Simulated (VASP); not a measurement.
# Band gap of BiTeI: cutoff, mesh and cell

How far does the LDA gap of BiTeI depend on cutoff, mesh and cell? The starting structure is a computed structure from the Materials Project. Cell and atoms stay as given unless a step says otherwise.

Main program and level: VASP 6.6.1; Kohn-Sham DFT with plane waves and PAW; LDA.

## Step 1: The structure

It takes space group P3m1 (No. 156, trigonal). The conventional cell has a = 4.396 Å, b = 4.396 Å, c = 7.223 Å, α = 90.00°, β = 90.00°, γ = 120.00°. Nearest to Bi lie 3 Te at 3.05 Å and 3 I at 3.29 Å. Nearest to I lie 3 Bi at 3.29 Å. Te has 3 Bi at 3.05 Å nearest. Farther neighbours and most contacts between anions are not listed.

Structure file:

```
Bi I Te
1.0
     4.39569    0.00000    0.00000
    -2.19784    3.80678    0.00000
     0.00000    0.00000    7.22272
Bi I Te
1 1 1
Direct
  0.00000 0.00000 0.92134
  0.33333 0.66667 0.21109
  0.66667 0.33333 0.68688
```

## Step 2: Reference bands

Input file INCAR:

```
SYSTEM = BiTeI
PREC = Accurate
ENCUT = 350
EDIFF = 1E-06
NELM = 100
ISMEAR = 0
SIGMA = 0.03
LREAL = .FALSE.
ALGO = Normal
GGA = CA
NBANDS = 27
LORBIT = 11
LWAVE = .FALSE.
LCHARG = .FALSE.
KPAR = 4
```

Input file POSCAR:

```
BiTeI
1.0
    4.3956872641      0.0000000000      0.0000000000
   -2.1978436321      3.8067768378      0.0000000000
    0.0000000000      0.0000000000      7.2227183500
Bi I Te
1 1 1
Direct
    0.0000000000      0.0000000000      0.9213350900
    0.3333333333      0.6666666667      0.2110858600
    0.6666666667      0.3333333333      0.6868790400
```

Input file KPOINTS:

```
Automatic mesh
0
Gamma
6 6 4
0 0 0
```

Input file KPOINTS_OPT:

```
Line mode
10
Line-mode
Reciprocal
  0.00000000   0.00000000   0.00000000 GAMMA
  0.50000000   0.00000000   0.00000000 M

  0.50000000   0.00000000   0.00000000 M
  0.33333333   0.33333333   0.00000000 K

  0.33333333   0.33333333   0.00000000 K
  0.00000000   0.00000000   0.00000000 GAMMA

  0.00000000   0.00000000   0.00000000 GAMMA
  0.00000000   0.00000000   0.50000000 A

  0.00000000   0.00000000   0.50000000 A
  0.50000000   0.00000000   0.50000000 L

  0.50000000   0.00000000   0.50000000 L
  0.33333333   0.33333333   0.50000000 H

  0.33333333   0.33333333   0.50000000 H
  0.00000000   0.00000000   0.50000000 A

  0.50000000   0.00000000   0.50000000 L
  0.50000000   0.00000000   0.00000000 M

  0.33333333   0.33333333   0.00000000 K
  0.33333333   0.33333333   0.50000000 H
```

PAW data sets: Bi_d, I and Te (LDA family, release 64).

Run with:

```console
$ mpirun -np 4 vasp_std
```

The program printed:

```text
[banner, memory and clock lines left out]
running    4 mpi-ranks, on    1 nodes
 distrk:  each k-point on    1 cores,    4 groups
 distr:  one band on    1 cores,    1 groups

 POSCAR found type information on POSCAR BiI Te
 POSCAR found :  3 types and       3 ions
 LDA part: xc-table for (Slater(with rela. corr.)+CA(PZ))
 , standard interpolation
 POSCAR, INCAR and KPOINTS ok, starting setup
 FFT: planning ... GRIDC
 FFT: planning ... GRID_SOFT
 FFT: planning ... GRID
 WAVECAR not read
 entering main loop
       N       E                     dE             d eps       ncg     rms          rms(c)
DAV:   1     0.186039961458E+03    0.18604E+03   -0.89063E+03  1304   0.734E+02
DAV:   2     0.613729278830E+01   -0.17990E+03   -0.17091E+03  1465   0.210E+02
DAV:   3    -0.109722558478E+02   -0.17110E+02   -0.16981E+02  1595   0.747E+01
DAV:   4    -0.115004761042E+02   -0.52822E+00   -0.52791E+00  1626   0.153E+01
DAV:   5    -0.115180656256E+02   -0.17590E-01   -0.17589E-01  1820   0.241E+00    0.467E+00
DAV:   6    -0.112949652102E+02    0.22310E+00   -0.63217E-01  1717   0.350E+00    0.329E+00
DAV:   7    -0.112845090863E+02    0.10456E-01   -0.11087E-01  1574   0.118E+00    0.138E+00
DAV:   8    -0.112830329298E+02    0.14762E-02   -0.10887E-02  1612   0.533E-01    0.334E-01
DAV:   9    -0.112828819148E+02    0.15101E-03   -0.92383E-04  1534   0.146E-01    0.146E-01
DAV:  10    -0.112828733321E+02    0.85827E-05   -0.13710E-04  1652   0.506E-02    0.347E-02
DAV:  11    -0.112828743104E+02   -0.97831E-06   -0.13910E-05  1943   0.177E-02    0.139E-02
DAV:  12    -0.112828746880E+02   -0.37759E-06   -0.13505E-06  1158   0.542E-03
   1 F= -.11282875E+02 E0= -.11282875E+02  d E =-.473764E-29
 Start KPOINTS_OPT (optional k-point list driver)
k-point batch [1-24\90]
       N       E                     dE             ncg
DAV:   1    -0.438921977572E+03   -0.12678E+05     1296
DAV:   2    -0.480665110772E+04   -0.43677E+04     1494
DAV:   3    -0.521795254590E+04   -0.41130E+03     1595
DAV:   4    -0.523049403205E+04   -0.12541E+02     1644
DAV:   5    -0.523099569143E+04   -0.50166E+00     1863
DAV:   6    -0.523100597860E+04   -0.10287E-01     1684
DAV:   7    -0.523100625526E+04   -0.27666E-03     1915
DAV:   8    -0.523100625697E+04   -0.17133E-05     1289
DAV:   9    -0.523100625712E+04   -0.14878E-06     1028
[...]
k-point batch [73-90\90]
       N       E                     dE             ncg
DAV:   1     0.180642003230E+04   -0.12546E+05      972
DAV:   2    -0.144073842582E+04   -0.32472E+04     1059
DAV:   3    -0.174496178849E+04   -0.30422E+03     1223
DAV:   4    -0.175411024675E+04   -0.91485E+01     1255
DAV:   5    -0.175440509546E+04   -0.29485E+00     1415
DAV:   6    -0.175440948811E+04   -0.43927E-02     1281
DAV:   7    -0.175440965336E+04   -0.16525E-03     1458
DAV:   8    -0.175440965433E+04   -0.96971E-06      958
```

Wall time 69 s (4 MPI ranks of AMD EPYC 7R43, shared host); peak memory 0.7 GiB; 4.5 min of CPU time.

Lines that name or quote the potential files are left out of all logs, and their timing lines are given in words.

OUTCAR, selected parts (step 2):

```text
ion  position               nearest neighbor table
   1  0.000  0.000  0.921-   3 3.05   3 3.05   3 3.05   2 3.29   2 3.29   2 3.29
   2  0.333  0.667  0.211-   1 3.29   1 3.29   1 3.29
   3  0.667  0.333  0.687-   1 3.05   1 3.05   1 3.05

  LATTYP: Found a hexagonal cell.
 ALAT       =     4.3956872641
 C/A-ratio  =     1.6431374472

 Subroutine GETGRP returns: Found  6 space group operations
 (whereof  6 operations were pure point group operations)

The static configuration has the point symmetry C_3v.

 Found     24 irreducible k-points:

   k-points           NKPTS =     24   k-points in BZ     NKDIM =     24   number of bands    NBANDS=     27

   dimension x,y,z NGX =    28 NGY =   28 NGZ =   48
   dimension x,y,z NGXF=    56 NGYF=   56 NGZF=   96

   ENCUT  =  350.0 eV  25.72 Ry    5.07 a.u.   6.71  6.71 11.02*2*pi/ulx,y,z

   NELECT =      28.0000    total number of electrons

 k-points in reciprocal lattice and weights: Automatic mesh
   0.00000000  0.00000000  0.00000000       0.007
   0.16666667  0.00000000  0.00000000       0.042
   0.33333333  0.00000000  0.00000000       0.042
   0.50000000  0.00000000  0.00000000       0.021
   0.16666667  0.16666667  0.00000000       0.042
   0.33333333  0.16666667  0.00000000       0.083
   0.33333333  0.33333333  0.00000000       0.014
   0.00000000  0.00000000  0.25000000       0.014
   0.16666667  0.00000000  0.25000000       0.042
[...]
0.33333333  0.16666667  0.50000000       0.083
   0.33333333  0.33333333  0.50000000       0.014

 average (electrostatic) potential at core
       1-107.3646       2 -92.3386       3 -90.9952

 E-fermi :   3.5947

 k-point     1 :       0.0000    0.0000    0.0000
  band No.  band energies     occupation
    ...
     10       2.2255      2.00000
     11       2.2255      2.00000
     12       2.7128      2.00000
     13       2.7396      2.00000
     14       2.7396      2.00000
     15       4.9017      0.00000
     16       5.5102      0.00000
     17       5.5102      0.00000
     18       9.1585      0.00000
     19       9.6906      0.00000
    ...

 k-point     2 :       0.1667    0.0000    0.0000
  band No.  band energies     occupation
    ...
     10       1.5187      2.00000
     11       1.7377      2.00000
     12       2.6601      2.00000
     13       2.8264      2.00000
     14       3.2244      2.00000
     15       5.0556      0.00000
     16       5.7830      0.00000
     17       5.7836      0.00000
     18       9.0449      0.00000
     19       9.8639      0.00000
    ...

 k-point     3 :       0.3333    0.0000    0.0000
  band No.  band energies     occupation
    ...
     10       0.6628      2.00000
     11       1.1533      2.00000
     12       2.0977      2.00000
     13       2.7233      2.00000
     14       2.9423      2.00000
     15       5.1796      0.00000
     16       6.0890      0.00000
     17       6.7102      0.00000
     18       8.1816      0.00000
     19      10.5049      0.00000
    ...

  Total       -1.7114077     -1.7114077     -1.7969028      0.0000000      0.0000000      0.0000000
  in kB      -22.6871100    -22.6871100    -23.8204671      0.0000000      0.0000000      0.0000000
  external PRESSURE =     -23.0648957 kB  Pullay stress =       0.0000000 kB

  energy-cutoff  :      350.00
  volume of cell :      120.86
      direct lattice vectors                 reciprocal lattice vectors
     4.395687264  0.000000000  0.000000000     0.227495711  0.131344710  0.000000000
    -2.197843632  3.806776838  0.000000000     0.000000000  0.262689420  0.000000000
     0.000000000  0.000000000  7.222718350     0.000000000  0.000000000  0.138452028

 POSITION                                       TOTAL-FORCE (eV/Angst)
 -----------------------------------------------------------------------------------
      0.00000      0.00000      6.65454        -0.000000      0.000000      0.025950
     -0.00000      2.53785      1.52461         0.000000      0.000000     -0.178260
      2.19784      1.26893      4.96113        -0.000000     -0.000000      0.152310
 -----------------------------------------------------------------------------------
    total drift:                               -0.000000      0.000000     -0.000517

  FREE ENERGIE OF THE ION-ELECTRON SYSTEM (eV)
  ---------------------------------------------------
  free  energy   TOTEN  =       -11.2828746880 eV

  energy  without entropy=      -11.2828746880  energy(sigma->0) =      -11.28287469

 total charge
# of ion       s       p       d       tot
------------------------------------------
    1        1.615   1.096   9.942  12.653
    2        1.523   2.734   0.012   4.270
    3        1.404   1.928   0.020   3.353
--------------------------------------------------
tot          4.543   5.759   9.974  20.276

[... 3 further parts left out ...]
```

Spin-orbit coupling is off here; with elements this heavy it can split and shift levels by tenths of an eV, and by up to about 1 eV where a band edge is a 6p state. At this level the cell is under a tension of 2.3 GPa, so at these settings it is away from equilibrium.

The reference gap is 1.152 eV.

## Step 3: Bands with cell and atoms relaxed by LDA

Against step 2 the input has another starting structure. The cell comes from a relaxation at this level, not shown (106.87 Å³).

INCAR is that of step 2.

Input file POSCAR:

```
BiTeI
1.0
    4.3061875884      0.0000000000      0.0000000000
   -2.1530937942      3.7292678450      0.0000000000
    0.0000000000      0.0000000000      6.6548329036
Bi I Te
1 1 1
Direct
    0.0000000000      0.0000000000      0.9206411222
    0.3333333333      0.6666666667      0.2334370831
    0.6666666667      0.3333333333      0.6652217846
```

KPOINTS is that of step 2.

KPOINTS_OPT is that of step 2.

Run with:

```console
$ mpirun -np 4 vasp_std
```

The program printed:

```text
[... set-up lines as in an earlier step ...]
 entering main loop
       N       E                     dE             d eps       ncg     rms          rms(c)
DAV:   1     0.188396014560E+03    0.18840E+03   -0.91781E+03  1296   0.757E+02
DAV:   2     0.574314083511E+01   -0.18265E+03   -0.17294E+03  1440   0.216E+02
DAV:   3    -0.110415386819E+02   -0.16785E+02   -0.16642E+02  1621   0.749E+01
DAV:   4    -0.115426842649E+02   -0.50115E+00   -0.50082E+00  1615   0.147E+01
[...]
DAV:  10    -0.113728117233E+02   -0.14859E-05   -0.14042E-04  1560   0.484E-02    0.253E-02
DAV:  11    -0.113728127809E+02   -0.10576E-05   -0.10004E-05  1969   0.151E-02    0.132E-02
DAV:  12    -0.113728131864E+02   -0.40553E-06   -0.77485E-07   964   0.414E-03
   1 F= -.11372813E+02 E0= -.11372813E+02  d E =-.110811E-13
 Start KPOINTS_OPT (optional k-point list driver)
k-point batch [1-24\90]
       N       E                     dE             ncg
DAV:   1     0.329617821514E+03   -0.12620E+05     1304
DAV:   2    -0.401438832239E+04   -0.43440E+04     1426
DAV:   3    -0.442065137631E+04   -0.40626E+03     1616
DAV:   4    -0.443320598971E+04   -0.12555E+02     1626
DAV:   5    -0.443372089851E+04   -0.51491E+00     1864
DAV:   6    -0.443373263565E+04   -0.11737E-01     1698
DAV:   7    -0.443373297846E+04   -0.34281E-03     1905
DAV:   8    -0.443373298029E+04   -0.18309E-05     1263
DAV:   9    -0.443373298045E+04   -0.15940E-06     1074
[...]
k-point batch [73-90\90]
       N       E                     dE             ncg
DAV:   1     0.252558413417E+04   -0.12791E+05      972
DAV:   2    -0.727736464888E+03   -0.32533E+04     1082
DAV:   3    -0.103517005537E+04   -0.30743E+03     1238
DAV:   4    -0.104434662617E+04   -0.91766E+01     1221
DAV:   5    -0.104471450439E+04   -0.36788E+00     1426
DAV:   6    -0.104472308618E+04   -0.85818E-02     1296
DAV:   7    -0.104472331051E+04   -0.22432E-03     1458
DAV:   8    -0.104472331185E+04   -0.13480E-05      997
DAV:   9    -0.104472331197E+04   -0.11275E-06      898
```

Elapsed: 63 s, on 4 MPI ranks; peak memory 0.68 GiB.

Parts of OUTCAR (step 3):

```text
  Total       -0.1351617     -0.1351617     -0.1175071      0.0000000      0.0000000      0.0000000
  in kB       -2.0263312     -2.0263312     -1.7616560      0.0000000      0.0000000      0.0000000
  external PRESSURE =      -1.9381061 kB  Pullay stress =       0.0000000 kB

 POSITION                                       TOTAL-FORCE (eV/Angst)
 -----------------------------------------------------------------------------------
      0.00000      0.00000      6.12671         0.000000      0.000000     -0.001977
     -0.00000      2.48618      1.55348        -0.000000     -0.000000     -0.007035
      2.15309      1.24309      4.42694        -0.000000      0.000000      0.009011
 -----------------------------------------------------------------------------------
    total drift:                               -0.000000      0.000000      0.000050

  FREE ENERGIE OF THE ION-ELECTRON SYSTEM (eV)
  ---------------------------------------------------
  free  energy   TOTEN  =       -11.3728131864 eV

  energy  without entropy=      -11.3728131864  energy(sigma->0) =      -11.37281319

[... 1 part as in an earlier step ...]

[... 2 further parts left out ...]
[key lines of the parts left out:]
E-fermi :   5.1183
```

With cell and atoms relaxed by LDA the gap is 1.004 eV, -0.148 eV from the reference.

## Step 4: Bands with no band path

Against step 2 the input has no band path (also changed: NBANDS).

Changes to INCAR since step 3:

```diff
@@ -10,3 +10,3 @@
 GGA = CA
-NBANDS = 27
+NBANDS = 20
 LORBIT = 11
```

Input file POSCAR:

```
BiTeI
1.0
    4.3956872641      0.0000000000      0.0000000000
   -2.1978436321      3.8067768378      0.0000000000
    0.0000000000      0.0000000000      7.2227183500
Bi I Te
1 1 1
Direct
    0.0000000000      0.0000000000      0.9213350900
    0.3333333333      0.6666666667      0.2110858600
    0.6666666667      0.3333333333      0.6868790400
```

KPOINTS is that of step 3.

Run with:

```console
$ mpirun -np 4 vasp_std
```

The program printed:

```text
[... set-up lines as in an earlier step ...]
 entering main loop
       N       E                     dE             d eps       ncg     rms          rms(c)
DAV:   1     0.186585590778E+03    0.18659E+03   -0.94680E+03   968   0.993E+02
DAV:   2     0.470465216942E+01   -0.18188E+03   -0.17619E+03  1140   0.266E+02
DAV:   3    -0.110406689257E+02   -0.15745E+02   -0.15636E+02  1160   0.905E+01
DAV:   4    -0.115098956591E+02   -0.46923E+00   -0.46898E+00  1300   0.184E+01
[...]
DAV:  10    -0.112828733210E+02    0.91964E-05   -0.14429E-04  1196   0.655E-02    0.390E-02
DAV:  11    -0.112828745050E+02   -0.11840E-05   -0.20802E-05  1420   0.246E-02    0.145E-02
DAV:  12    -0.112828746789E+02   -0.17389E-06   -0.11794E-06   696   0.678E-03
   1 F= -.11282875E+02 E0= -.11282875E+02  d E =-.137994E-18
```

The job ended after 17 s (4 MPI ranks; peak memory 0.6 GiB).

From OUTCAR (step 4):

```text
  Total       -1.7082170     -1.7082170     -1.7933757      0.0000000      0.0000000      0.0000000
  in kB      -22.6448129    -22.6448129    -23.7737108      0.0000000      0.0000000      0.0000000
  external PRESSURE =     -23.0211122 kB  Pullay stress =       0.0000000 kB

 POSITION                                       TOTAL-FORCE (eV/Angst)
 -----------------------------------------------------------------------------------
      0.00000      0.00000      6.65454        -0.000000      0.000000      0.025836
     -0.00000      2.53785      1.52461        -0.000000      0.000000     -0.178222
      2.19784      1.26893      4.96113         0.000000     -0.000000      0.152387
 -----------------------------------------------------------------------------------
    total drift:                               -0.000000      0.000000     -0.000521

  FREE ENERGIE OF THE ION-ELECTRON SYSTEM (eV)
  ---------------------------------------------------
  free  energy   TOTEN  =       -11.2828746789 eV

  energy  without entropy=      -11.2828746789  energy(sigma->0) =      -11.28287468

[... 1 part as in an earlier step ...]

[... 2 further parts left out ...]
[key lines of the parts left out:]
E-fermi :   3.5423
```

With no band path the gap is 1.201 eV, +0.049 eV from the reference, read on the mesh alone.

## Step 5: Bands with a cutoff of 500 eV

Against step 2 the input has ENCUT = 500.

Changes to INCAR since step 4:

```diff
@@ -2,3 +2,3 @@
 PREC = Accurate
-ENCUT = 350
+ENCUT = 500
 EDIFF = 1E-06
@@ -10,3 +10,3 @@
 GGA = CA
-NBANDS = 20
+NBANDS = 27
 LORBIT = 11
```

POSCAR is that of step 4.

KPOINTS is that of step 4.

KPOINTS_OPT is that of step 3.

Run with:

```console
$ mpirun -np 4 vasp_std
```

The program printed:

```text
[... set-up lines as in an earlier step ...]
 entering main loop
       N       E                     dE             d eps       ncg     rms          rms(c)
DAV:   1     0.213983739565E+03    0.21398E+03   -0.10885E+04  1296   0.949E+02
DAV:   2     0.965973239179E+01   -0.20432E+03   -0.19207E+03  1391   0.240E+02
DAV:   3    -0.108022316138E+02   -0.20462E+02   -0.20238E+02  1626   0.852E+01
DAV:   4    -0.114937072918E+02   -0.69148E+00   -0.69081E+00  1597   0.172E+01
[...]
DAV:  10    -0.112854789226E+02    0.79710E-05   -0.13843E-04  1648   0.518E-02    0.356E-02
DAV:  11    -0.112854798542E+02   -0.93160E-06   -0.14419E-05  1961   0.182E-02    0.143E-02
DAV:  12    -0.112854802230E+02   -0.36880E-06   -0.14047E-06  1152   0.566E-03
   1 F= -.11285480E+02 E0= -.11285480E+02  d E =-.822536E-29
 Start KPOINTS_OPT (optional k-point list driver)
k-point batch [1-24\90]
       N       E                     dE             ncg
DAV:   1     0.122444227890E+03   -0.14795E+05     1296
DAV:   2    -0.472376294281E+04   -0.48462E+04     1404
DAV:   3    -0.521546162524E+04   -0.49170E+03     1610
DAV:   4    -0.523215369111E+04   -0.16692E+02     1586
DAV:   5    -0.523292945645E+04   -0.77577E+00     1926
DAV:   6    -0.523293690057E+04   -0.74441E-02     1631
DAV:   7    -0.523293727054E+04   -0.36997E-03     1963
DAV:   8    -0.523293727250E+04   -0.19571E-05     1351
DAV:   9    -0.523293727265E+04   -0.14884E-06     1047
[...]
k-point batch [73-90\90]
       N       E                     dE             ncg
DAV:   1     0.269960627947E+04   -0.14380E+05      972
DAV:   2    -0.948359935757E+03   -0.36480E+04     1066
DAV:   3    -0.132196689123E+04   -0.37361E+03     1244
DAV:   4    -0.133463396257E+04   -0.12667E+02     1186
DAV:   5    -0.133524198302E+04   -0.60802E+00     1506
DAV:   6    -0.133524876254E+04   -0.67795E-02     1229
DAV:   7    -0.133524904012E+04   -0.27757E-03     1546
DAV:   8    -0.133524904167E+04   -0.15538E-05     1005
DAV:   9    -0.133524904178E+04   -0.10843E-06      884
```

It took 98 s on 4 MPI ranks; peak memory 0.97 GiB.

(Continued in part 2 of 2.)

[Lines on the potential files, build, host, timing and source positions are cut from VASP's logs without a mark.]

[Logs are printed without paths, hosts, clocks, repeated set-up lines and the standing remarks that a program may print on its own settings, such as how far it seeks lower states.]

[Hosts, paths, dates, database ids (printed as entryN), source tags and the programs' standing remarks are cut or masked in the printed files.]
